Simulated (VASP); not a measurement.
# Li3Pt (Fm-3m) in VASP: a series of runs, part 3 of 3

VASP 6.6.1. Earlier steps stand in the parts before.

### Step 5. Single point, PBEsol+D3(BJ)

This run uses another cell than the first one, of 12.87 Å³/atom.

Contents of INCAR:

```
SYSTEM = Li3Pt
PREC = Accurate
ENCUT = 750
EDIFF = 1E-6
ISMEAR = -1
SIGMA = 0.1
LREAL = .FALSE.
LASPH = .TRUE.
NELM = 120
ALGO = Normal
ISIF = 2
LWAVE = .FALSE.
LCHARG = .TRUE.
GGA = PS
IVDW = 12
LELF = .TRUE.
LVHAR = .TRUE.
NBANDS = 18
GGA_COMPAT = .FALSE.
```

Contents of KPOINTS:

```
regular mesh
0
G
  7 7 7
  0 0 0
```

Contents of POSCAR:

```
Li3Pt
1.0
    0.0000000000      2.9529613108      2.9529613108
    2.9529613108      0.0000000000      2.9529613108
    2.9529613108      2.9529613108      0.0000000000
Li Pt
3 1
Direct
    0.2500000000      0.2500000000      0.2500000000
    0.7500000000      0.7500000000      0.7500000000
    0.5000000000      0.5000000000      0.5000000000
    0.0000000000      0.0000000000      0.0000000000
```

Potentials or basis: VASP PAW PBE potentials, release 64 (Li_sv, Pt).

Launch:

```
> cat potpaw_PBE.64/Li_sv/POTCAR potpaw_PBE.64/Pt/POTCAR > POTCAR
> mpirun -np 1 vasp_std > vasp.out
```

OUTCAR:

```text
SYSTEM = Li3Pt
   PREC = Accurate
   ENCUT = 750
   EDIFF = 1E-6
   ISMEAR = -1
   LREAL = .FALSE.
   LASPH = .TRUE.
   NELM = 120
   ISIF = 2
   GGA = PS
   IVDW = 12
 IVDW          = 12

 ion  position               nearest neighbor table
   1  0.250  0.250  0.250-   3 2.56   4 2.56   4 2.56   4 2.56   4 2.56   3 2.56   3 2.56   3 2.56

   2  0.750  0.750  0.750-   3 2.56   4 2.56   3 2.56   3 2.56   3 2.56   4 2.56   4 2.56   4 2.56

   3  0.500  0.500  0.500-   1 2.56   2 2.56   1 2.56   1 2.56   1 2.56   2 2.56   2 2.56   2 2.56
                             4 2.95   4 2.95   4 2.95   4 2.95   4 2.95   4 2.95
   4  0.000  0.000  0.000-   1 2.56   2 2.56   2 2.56   2 2.56   2 2.56   1 2.56   1 2.56   1 2.56
                             3 2.95   3 2.95   3 2.95   3 2.95   3 2.95   3 2.95

  LATTYP: Found a face centered cubic cell.
 ALAT       =     5.9059226216

  Lattice vectors:

 A1 = (   0.0000000000,   2.9529613108,   2.9529613108)
 A2 = (   2.9529613108,   0.0000000000,   2.9529613108)
 A3 = (   2.9529613108,   2.9529613108,   0.0000000000)

Analysis of symmetry for initial positions (statically):
=====================================================================
 Subroutine PRICEL returns:
 Original cell was already a primitive cell.

 Routine SETGRP: Setting up the symmetry group for a
 face centered cubic supercell.

 Subroutine GETGRP returns: Found 48 space group operations
 (whereof 48 operations were pure point group operations)
 out of a pool of 48 trial point group operations.

The static configuration has the point symmetry O_h .

Analysis of symmetry for dynamics (positions and initial velocities):
=====================================================================
 Subroutine PRICEL returns:
 Original cell was already a primitive cell.

 Routine SETGRP: Setting up the symmetry group for a
 face centered cubic supercell.

 Subroutine GETGRP returns: Found 48 space group operations
 (whereof 48 operations were pure point group operations)
 out of a pool of 48 trial point group operations.

The dynamic configuration has the point symmetry O_h .

 Subroutine INISYM returns: Found 48 space group operations
 (whereof 48 operations are pure point group operations),
 and found     1 'primitive' translations

----------------------------------------------------------------------------------------

                                     Primitive cell

  volume of cell :      51.4995

  direct lattice vectors                    reciprocal lattice vectors
     0.000000000  2.952961311  2.952961311    -0.169321555  0.169321555  0.169321555
     2.952961311  0.000000000  2.952961311     0.169321555 -0.169321555  0.169321555
     2.952961311  2.952961311  0.000000000     0.169321555  0.169321555 -0.169321555

  length of vectors
     4.176117935  4.176117935  4.176117935     0.293273535  0.293273535  0.293273535

  position of ions in fractional coordinates (direct lattice)
     0.250000000  0.250000000  0.250000000
     0.750000000  0.750000000  0.750000000
     0.500000000  0.500000000  0.500000000
     0.000000000  0.000000000  0.000000000

  ion indices of the primitive-cell ions
   primitive index   ion index
                 1           1
                 2           2
                 3           3
                 4           4
[... 24 lines left out ...]

 Found     20 irreducible k-points:

 Following reciprocal coordinates:
            Coordinates               Weight
  0.000000  0.000000  0.000000      1.000000
  0.142857  0.000000  0.000000      8.000000
  0.285714  0.000000  0.000000      8.000000
  0.428571  0.000000  0.000000      8.000000
  0.142857  0.142857  0.000000      6.000000
  0.285714  0.142857  0.000000     24.000000
[... 12 lines left out ...]
 -0.428571  0.428571  0.142857     24.000000
 -0.285714  0.428571  0.142857     24.000000
   k-points           NKPTS =     20   k-points in BZ     NKDIM =     20   number of bands    NBANDS=     18
   number of dos      NEDOS =    301   number of ions     NIONS =      4
   total plane-waves  NPLWV =  64000
   dimension x,y,z NGX =    40 NGY =   40 NGZ =   40
   dimension x,y,z NGXF=    80 NGYF=   80 NGZF=   80
   ions per type =               3   1
   NGX,Y,Z   is equivalent  to a cutoff of  15.92, 15.92, 15.92 a.u.
   NGXF,Y,Z  is equivalent  to a cutoff of  31.85, 31.85, 31.85 a.u.
 SYSTEM =  Li3Pt
   PREC   = accura    normal or accurate (medium, high low for compatibility)
   ISTART =      0    job   : 0-new  1-cont  2-samecut
   ICHARG =      2    charge: 1-file 2-atom 10-const
   ISPIN  =      1    spin polarized calculation?
   LNONCOLLINEAR =      F non collinear calculations
   LSORBIT =      F    spin-orbit coupling
   LASPH  =      T    aspherical Exc in radial PAW
   ENCUT  =  750.0 eV  55.12 Ry    7.42 a.u.   9.33  9.33  9.33*2*pi/ulx,y,z
   NELM   =    120;   NELMIN=  2; NELMDL= -5     # of ELM steps
   EDIFF  = 0.1E-05   stopping-criterion for ELM
   LREAL  =      F    real-space projection
   EDIFFG = 0.1E-04   stopping-criterion for IOM
   NSW    =      0    number of steps for IOM
   IBRION =     -1    ionic relax: 0-MD 1-quasi-New 2-CG
   NFREE  =      0    steps in history (QN), initial steepest desc. (CG)
   ISIF   =      2    stress and relaxation
   ISYM   =      2    0-nonsym 1-usesym 2-fastsym
   POTIM  = 0.5000    time-step for ionic-motion
   TEBEG  =    0.0;   TEEND  =   0.0 temperature during run
   PSTRESS=    0.0 pullay stress
   NELECT =      19.0000    total number of electrons
   NUPDOWN=      -1.0000    fix difference up-down
   EMIN   =  10.00;   EMAX   =-10.00  energy-range for DOS
   EFERMI =   0.00;   METHOD = LEGACY
   ISMEAR =    -1;   SIGMA  =   0.10  broadening in eV -4-tet -1-fermi 0-gaus
   EFERMI_NEDOS =   21; number of points for ismear=-14 and -15
   IALGO  =     38    algorithm
   IMIX   =      4    mixing-type and parameters
     AMIX     =   0.40;   BMIX     =  1.00
     AMIX_MAG =   1.60;   BMIX_MAG =  1.00
  volume/ion in A,a.u.               =      12.87        86.88
  Fermi-wavevector in a.u.,A,eV,Ry     =   1.174154  2.218829 18.757493  1.378637
  Thomas-Fermi vector in A             =   2.310555
   LORBIT       =      0    0 simple, 1 ext, 2 COOP (PROOUT), +10 PAW based schemes
   GGA     = PS    functional components
   LHFCALC =     F    Hartree Fock is set to
   AEXX    =    0.0000 exact exchange contribution
   IVDW    =    12    specifies the selected vdW correction
   LEPSILON=     F    determine dielectric tensor
   LRPA    =     F    only Hartree local field effects (RPA)
 non-spin polarized calculation
  energy-cutoff  :      750.00
  volume of cell :       51.50
 maximum number of plane-waves:      2421
 NGX is ok and might be reduce to    40
   NGX = 19   NGY = 19   NGZ = 19

 number of electron      18.9999998 magnetization

 Free energy of the ion-electron system (eV)
  ---------------------------------------------------
  ext. energy  EPLUGINS =         0.00000000
  ---------------------------------------------------
  free energy    TOTEN  =       -14.27538127 eV

  energy without entropy =      -14.24161734  energy(sigma->0) =      -14.25849930

 E-fermi :   4.3931     XC(G=0):  -9.9473

 val. band max:        4.3895088939   @ k =   0.4286   0.4286   0.0000
 cond. band min:       4.4822980694   @ k =  -0.2857   0.4286   0.1429
 fundamental gap:      0.0927891755
 Fermi energy:         4.3931104000

 k-point     1 :       0.0000    0.0000    0.0000
  band No.  band energies     occupation
      1     -40.7482      2.00000
      2     -40.0470      2.00000
      3     -40.0184      2.00000
      4      -1.3376      2.00000
      5       1.4245      2.00000
      6       1.4245      2.00000
[... 397 lines left out ...]
      5       1.3523      2.00000
      6       1.8469      2.00000
[... 10 lines left out ...]
     17      16.2765      0.00000
     18      17.7655      0.00000

------------------------ aborting loop because EDIFF is reached ----------------------------------------

 Edisp (eV)   -1.38835

 E8    (eV) :    -0.9135

  FORCE on cell =-STRESS in cart. coord.  units (eV):
  Direction    XX          YY          ZZ          XY          YZ          ZX
  --------------------------------------------------------------------------------------
  -------------------------------------------------------------------------------------
  Total      -0.53432    -0.53432    -0.53432     0.00000     0.00000    -0.00000
  in kB     -16.62306   -16.62306   -16.62306     0.00000     0.00000    -0.00000
  external pressure =      -16.62 kB  Pullay stress =        0.00 kB

 VOLUME and BASIS-vectors are now :
 -----------------------------------------------------------------------------
  energy-cutoff  :      750.00
  volume of cell :       51.50
      direct lattice vectors                 reciprocal lattice vectors
     0.000000000  2.952961311  2.952961311    -0.169321555  0.169321555  0.169321555
     2.952961311  0.000000000  2.952961311     0.169321555 -0.169321555  0.169321555
     2.952961311  2.952961311  0.000000000     0.169321555  0.169321555 -0.169321555

 POSITION                                       TOTAL-FORCE (eV/Angst)
 -----------------------------------------------------------------------------------
      1.47648      1.47648      1.47648         0.000000      0.000000      0.000000
      4.42944      4.42944      4.42944        -0.000000     -0.000000     -0.000000
      2.95296      2.95296      2.95296         0.000000     -0.000000     -0.000000
      0.00000      0.00000      0.00000        -0.000000      0.000000     -0.000000
 -----------------------------------------------------------------------------------
    total drift:                               -0.000000      0.000000      0.000000

  FREE ENERGIE OF THE ION-ELECTRON SYSTEM (eV)
  ---------------------------------------------------
  free  energy   TOTEN  =       -15.6637307668 eV

  energy  without entropy=      -15.6299668394  energy(sigma->0) =      -15.64684880
```

stdout:

```text
POSCAR found type information on POSCAR LiPt
 POSCAR found :  2 types and       4 ions
 scaLAPACK will be used
 -----------------------------------------------------------------------------
|                                                                             |
|                                                                             |
|     You enforced a specific xc type in the INCAR file but a different       |
|     I HOPE YOU KNOW WHAT YOU ARE DOING!                                     |
|                                                                             |
 -----------------------------------------------------------------------------

 LDA part: xc-table for (Slater+PW92), standard interpolation
 POSCAR, INCAR and KPOINTS ok, starting setup
 FFT: planning ... GRIDC
 FFT: planning ... GRID_SOFT
 FFT: planning ... GRID
 WAVECAR not read
 entering main loop
```

It took 24 s on 1 thread of Intel Xeon 8481C, shared host; peak memory 0.26 GiB.

What came out:

| Quantity | Value |
| --- | --- |
| Free energy | -15.6637 eV |
| Pressure | -1.7 GPa |
| Band gap on the k mesh | zero (an odd number of electrons rules out a gap without spin polarisation) |
| Dispersion energy per atom | -0.347 eV |

Levels at points of the mesh, in eV from the Fermi level:
```tsv
k point	band 5	band 6	band 7	band 8	band 9	band 10	band 11	band 12	band 13	band 14
(0.00, 0.00, 0.00)	-2.97	-2.97	-2.97	-2.23	-2.23	5.05	5.05	5.05	7.93	7.93
```

Caveat: three body term missing; the PAW data sets were made with another functional, which shifts forces and pressure a little; spin-orbit coupling is left out, which moves the levels of the heavy elements.

### Step 6. Overview

```tsv
cell	gap on the mesh (eV)	pressure (GPa)
a = 4.327 Å, angles 60.0°, 4 atoms	none	-6.1
a = 4.364 Å, angles 60.0°, 4 atoms	none	-6.9
a = 4.291 Å, angles 60.0°, 4 atoms	none	-5.2
a = 4.176 Å, angles 60.0°, 4 atoms	none	-1.7
```

Alike in all rows: task single point; level PBEsol+D3(BJ); potentials or basis VASP PAW PBE potentials, release 64 (Li_sv, Pt); no spin polarisation; k mesh 7 × 7 × 7; cutoff (eV) 750; smearing fermi-dirac 0.1 eV.

Caveats: three body term missing; the PAW data sets were made with another functional, which shifts forces and pressure a little; spin-orbit coupling is left out, which moves the levels of the heavy elements; the cell stands under tension (at least some runs).

Absolute energies hang on the potentials; compare differences alone.

The gap in the log of VASP goes by the Fermi energy; the results here count the filled bands.